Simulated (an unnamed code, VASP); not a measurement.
**ZnSe (Stilleite) in two plane-wave programs**

Aim: how closely do two programs agree when they are given the same cell, functional and k mesh? The cell is taken from a series of runs on this material, whose earlier steps may have relaxed, scaled, displaced or heated it; both programs get it as it stands.

Program: the unnamed code. Level of theory: plane waves, with VASP 6.6.1 beside it; PBE. Results are calculated unless marked as measured.

### Step 1. Starting point

It takes space group I-4m2 (No. 119, tetragonal). The conventional cell has a = 3.998 Å, b = 3.998 Å, c = 5.962 Å, α = 90.00°, β = 90.00°, γ = 90.00°. Zn has 4 Se at 2.49 Å nearest. Nearest to Se lie 4 Zn at 2.49 Å. Farther neighbours and most contacts between anions are not listed.

### Step 2. The unnamed code: zone-centre phonons, PBE

The unnamed code runs on its PAW soft_1 files.

Second derivatives magnify differences that forces hide, and they need a tight electronic threshold.

File input.yaml:

```yaml
crystal:
  lattice:
    - [0.0, 2.8268668268, 2.9809670732]
    - [2.8268668268, 0.0, 2.9809670732]
    - [2.8268668268, 2.8268668268, 0.0]
  atoms:
    - { symbol: Zn, position: [0.0, 0.0, 0.0] }
    - { symbol: Se, position: [0.75, 0.75, 0.75] }
kpoints:
  mp_grid: { grid: [12, 12, 12] }
hamiltonian:
  xc: pbe
  pseudopotentials: { kind: paw, paw: { folder: soft_1 } }
scf:
  occupations: { method: fixed }
output:
  eigenvalues: true
phonons:
  method: dfpt
  dielectric: true
  rigid_motions: translations
```

The run is started by

```sh
dft run input.yaml --threads 4 --pin off --max-ram 10240MiB --backend cpu --events-out ev --progress --plain --runs-dir out
```

Numbers of over 12 decimals in the logs are rounded to 6 here.

Log:

```text
Engine: dft, aarch64-unknown-linux-gnu
Pseudopotentials: kind: paw
Pseudopotential: Zn, paw, valence charge 12, recommended cutoff 420 eV (normal), soft_1/Zn.paw
Pseudopotential: Se, paw, valence charge 16, recommended cutoff 420 eV (normal), soft_1/Se.paw
Functional definition: PBE
  parameter kappa = 0.804
  parameter beta = 0.066725
  exchange = pbe_x(kappa = kappa, mu = beta*pi^2/3)
  correlation = pbe_c(beta = beta)
Crystal: 2 atoms, lattice volume = 47.643 Å³
Basis set: ecut = 420 eV, 909 PW (Γ), exchange–correlation on 60×60×60 points (8 copies of the dense FFT grid, shifted against one another)
Bands: 18, of which v1, the nominal top of the filled ones, is band 14 counted from 1 (13 counted from 0)
Symmetry: 8 space group operations
k-points: 868 of 1728 (irreducible under 1 space group operation, time reversal used)
Non-local potential: Zn, projectors of the file, l = 0: 2, l = 1: 2, l = 2: 3, l = 3: 1
Non-local potential: Se, projectors of the file, l = 0: 2, l = 1: 2, l = 2: 3, l = 3: 1
PAW form: soft (Blöchl's): semilocal exchange-correlation on the pseudo side does not see the compensation charge
PAW one-centre angular grid: Zn, 590 points (default); XC on 64 Gauss nodes
PAW one-centre angular grid: Se, 590 points (default); XC on 64 Gauss nodes
Initial density: superposition of atomic densities (chi_scale 0.1, normalization cell, long waves kept (reshape's long-wave potential 0.00 eV rms))
Initial wavefunctions: pseudopotential atomic-orbital guess
Functional: x = pbe(κ = 0.804, μ = 0.219515), c = pbe(β = 0.066725)
SCF iter   1: F=—  HF=-8789.884235 eV  |F-HF|=—  |Δ(HF+E_count)|=         —  Δρ=6.10e-2  dr2=1.09e0  ethr=3.10e-3  ⟨swp⟩=4.3  Hψ=75087  notcnv=0  defer=1464
preconditioner: auto → none  [insulator: Δε(μ)=0.856 eV  Ē_g=12.572 eV  n_scr=14 (ndim 8)  ℏωp=22.8 eV  f_vac=0.073  ε∞_Penn≈4.3]
SCF iter   2: F=—  HF=-8789.632368 eV  |F-HF|=—  |Δ(HF+E_count)|=   2.52e-1  Δρ=2.50e-2  dr2=2.05e-1  ethr=3.10e-3  ⟨swp⟩=3.0  Hψ=34459  notcnv=0  defer=1697
SCF iter   3: F=—  HF=-8789.542469 eV  |F-HF|=—  |Δ(HF+E_count)|=   8.99e-2  Δρ=1.20e-2  dr2=3.64e-2  ethr=7.32e-4  ⟨swp⟩=2.0  Hψ=31321  notcnv=0  defer=1672
SCF iter   4: F=—  HF=-8789.536924 eV  |F-HF|=—  |Δ(HF+E_count)|=   5.54e-3  Δρ=2.78e-3  dr2=2.15e-3  ethr=1.30e-4  ⟨swp⟩=2.0  Hψ=31294  notcnv=0  defer=1690
SCF iter   5: F=—  HF=-8789.537170 eV  |F-HF|=—  |Δ(HF+E_count)|=   2.46e-4  Δρ=1.02e-3  dr2=3.24e-4  ethr=7.67e-6  ⟨swp⟩=2.0  Hψ=25178  notcnv=0  defer=1734
SCF iter   6: F=—  HF=-8789.537262 eV  |F-HF|=—  |Δ(HF+E_count)|=   9.22e-5  Δρ=7.52e-5  dr2=2.09e-6  ethr=1.16e-6  ⟨swp⟩=2.0  Hψ=29455  notcnv=0  defer=1735
SCF iter   7: F=—  HF=-8789.537262 eV  |F-HF|=—  |Δ(HF+E_count)|=   3.02e-7  Δρ=3.69e-5  dr2=5.35e-7  ethr=7.48e-9  ⟨swp⟩=2.0  Hψ=27776  notcnv=0  defer=45
SCF iter   8: F=—  HF=-8789.537262 eV  |F-HF|=—  |Δ(HF+E_count)|=   1.34e-7  Δρ=1.16e-5  dr2=3.40e-8  ethr=1.91e-9  ⟨swp⟩=2.1  Hψ=23234  notcnv=0  defer=62
SCF iter   9: F=—  HF=-8789.537262 eV  |F-HF|=—  |Δ(HF+E_count)|=   4.98e-9  Δρ=1.13e-6  dr2=3.42e-10  ethr=1.22e-10  ⟨swp⟩=2.0  Hψ=22061  notcnv=0  defer=61
SCF iter  10: F=-8789.537262 eV  HF=-8789.537262 eV  |F-HF|=1.82e-12  |Δ(HF+E_count)|=  1.82e-11  Δρ=6.20e-8  dr2=1.64e-12  ethr=1.00e-12  ⟨swp⟩=8.5  Hψ=99127  notcnv=0
SCF 1 converged in 10 iterations: F = -8789.537262 eV  dr2 = 1.64e-12
  greatest PAW one-centre occupation: 1.000 electrons in one spin orbital (limit 2), on the Se atom at site 1 (counted from 0), in its partial waves of l = 2
NSCF: frozen V_eff on 3 k-points
DFPT response loops at Γ: preconditioner auto → none (the input reference at scf.mixing.eps_inf says where Resta's filter doesn't serve); β = 0.50; Broyden in place of MSR1
── the response to a field inside a basis, on 14×14×14 k-points: an SCF that follows is theirs, and a resumed run solves both again ──
Bands: 15, of which v1, the nominal top of the filled ones, is band 14 counted from 1 (13 counted from 0)
k-points: 735
Initial density: handed on by an earlier stage of this run
Initial wavefunctions: pseudopotential atomic-orbital guess (no wavefunctions were taken with the density)
Eigensolver: Dense (735 Hₖ)
SCF iter   1: F=—  HF=-8789.536653 eV  |F-HF|=—  |Δ(HF+E_count)|=         —  Δρ=2.59e-4  dr2=1.14e-5  ethr=1.00e-1
preconditioner: auto → none  [insulator: Δε(μ)=1.094 eV  Ē_g=9.257 eV  n_scr=14 (ndim 8)  ℏωp=22.8 eV  f_vac=0.131  ε∞_Penn≈7.1]
SCF iter   2: F=—  HF=-8789.536650 eV  |F-HF|=—  |Δ(HF+E_count)|=   2.44e-6  Δρ=2.91e-4  dr2=1.73e-5  ethr=4.07e-8
SCF iter   3: F=—  HF=-8789.536659 eV  |F-HF|=—  |Δ(HF+E_count)|=   9.10e-6  Δρ=2.60e-4  dr2=1.88e-5  ethr=4.07e-8
SCF iter   4: F=-8789.536650 eV  HF=-8789.536650 eV  |F-HF|=2.42e-8  |Δ(HF+E_count)|=   9.40e-6  Δρ=1.44e-5  dr2=5.15e-8  ethr=4.07e-8
SCF 1 converged in 4 iterations: F = -8789.536650 eV  dr2 = 5.15e-8
DFPT response loops at Γ: mixed as the last ones told, above
WARN: field response: ε∞ stands inside a basis, on 14×14×14 points; the force constants stand on the 12×12×12 k-mesh, whose period is 11.44 times the interband length at k = (0.0000, 0.0000, 0.0000), direct gap 1.024 eV, under 14: take them and everything formed from them as unconverged, and compare with a denser kpoints.mp_grid
SCF converged after 10 iterations
Free energy (F): -8789.537262 eV
Harris-Foulkes:  -8789.537262 eV  (|F-HF|=1.82e-12)
Internal energy: -8789.537262 eV  (E = F + TS)
E sigma→0 (E₀):  -8789.537262 eV
Fermi energy:    6.007107 eV
--- Per-component energies (eV) ---
  E_band       = -401.511847
  E_kinetic    = 257.023862
  E_local      = -4906.210850  (includes V_loc(G=0)·N_el)
  E_nonlocal   = 466.371137
  E_hartree    = 2265.479238
  E_xc         = -162.946634
  E_vxc        = -140.604133  (∫ρ·V_xc dr)
  E_paw        = -4028.366670  (= ΣΔE_a)
  E_vpaw       = -609.049765  (= ΣTr[D̂ρ^β])
  E_aug_tail   = -0.000620  (compensation charges beyond the density's cutoff)
  E_ewald      = -2680.886726
  E_smearing   = -0.000000  (= −TS)
  E_closure    = 0.000000  (closes the sum)
  Σ components = -8789.537262   (vs F -8789.537262, Δ=0.00e0)
--- Band table (eV; the first three rows and the last of 868) ---
  k-point 0: bands = [... 10 lower, -0.1149, 5.7991, 6.0071, 6.0071, 7.0316, 11.7687, 11.7687, 11.7946]
  k-point 1: bands = [... 10 lower, -0.1161, 5.1869, 5.8065, 5.9492, 7.6549, 11.6630, 11.8872, 11.9212]
  k-point 2: bands = [... 10 lower, -0.1183, 4.0860, 5.6159, 5.8003, 8.3208, 11.6983, 12.1757, 12.1935]
  k-point 867: bands = [... 10 lower, 0.0239, 1.0087, 4.9871, 5.2910, 8.3703, 12.1834, 12.5410, 14.3811]
--- Phonons (Γ-DFPT): 4 representative perturbations + reference, on 868 of 1728 k-points (Σ response iterations 12) ---
  k mesh reduced under 1 symmetry operation, with k and −k counted as one. Each operation leaves every solved perturbation unchanged. A smaller set is not considered because the run solves the response to a homogeneous field
  ASR residual: 3.758e-5 → 0.000e0 eV/Å²; symmetrization residual: 7.503e-6 eV/Å²
  ASR residual per site (eV/Å²): 8.44e-6 3.76e-5
  Γ frequencies (cm⁻¹): 0.00 0.00 0.00 189.17 189.17 191.43
  ε∞ (high-frequency dielectric tensor):
        7.394371    -0.000000    -0.000000
       -0.000000     7.394371    -0.000000
       -0.000000    -0.000000     7.559351
  ε⁰ (static dielectric tensor: ions relaxed, cell fixed):
       10.839843    -0.000000    -0.000000
       -0.000000    10.839843    -0.000000
       -0.000000    -0.000000    11.515897
  ε⁰ − ε∞ (ionic part):
        3.445471     0.000000    -0.000000
        0.000000     3.445471    -0.000000
       -0.000000    -0.000000     3.956546
  softest optical mode at Γ: 189.17 cm⁻¹; the repairs (sum rule, projections) moved no ω² at Γ by more than (0.56 cm⁻¹)²
  Born effective charges Z* (e; rows j = field, columns β = displacement):
    site 0:
         2.06638    0.00000   -0.00000
         0.00000    2.06638   -0.00000
        -0.00000    0.00000    2.24081
    site 1:
        -2.06638   -0.00000    0.00000
        -0.00000   -2.06638    0.00000
         0.00000   -0.00000   -2.24081
  Z* charge neutrality: 1.021e-3 e pre-enforcement
  solved inside a basis spanned on kpoints, on 14×14×14 k-points transformed towards the longest dipole: ε∞ is read to err by 2.1e-2, Z* by 1.8e-2 e (field_mesh: kpoints solves on kpoints); Z* is corrected for what the basis lacks
  optical modes at Γ without the LO–TO term, one row a degenerate level:
      ω (cm⁻¹)  modes    IR ((D/Å)²/amu)
        189.17      2             5.5083
        191.43      1             3.2388
  optical modes at Γ + LO–TO along q̂ = [1.0000, 0.0000, 0.0000]:
      ω (cm⁻¹)  modes    IR ((D/Å)²/amu)
        189.17      1             2.7542
        191.43      1             3.2388
        229.04      1             2.7542
  optical modes at Γ + LO–TO along q̂ = [0.0000, 1.0000, 0.0000]:
      ω (cm⁻¹)  modes    IR ((D/Å)²/amu)
        189.17      1             2.7542
        191.43      1             3.2388
        229.04      1             2.7542
  optical modes at Γ + LO–TO along q̂ = [0.0000, 0.0000, 1.0000]:
      ω (cm⁻¹)  modes    IR ((D/Å)²/amu)
        189.17      2             5.5083
        236.28      1             3.2388
```

Wall time 3.1 min (4 threads of Arm Neoverse V2, shared host); peak memory 3.4 GiB.

[end of part 1 of 2]

[Lines on the potential files, build, host, timing and source positions are cut from VASP's logs without a mark.]

[Logs are printed without paths, hosts, clocks, repeated set-up lines and the standing remarks that a program may print on its own settings, such as how far it seeks lower states.]

[Hosts, paths, dates, database ids (printed as entryN), source tags and the programs' standing remarks are cut or masked in the printed files.]

[VASP runs that did not converge can be left out without a line of their own.]
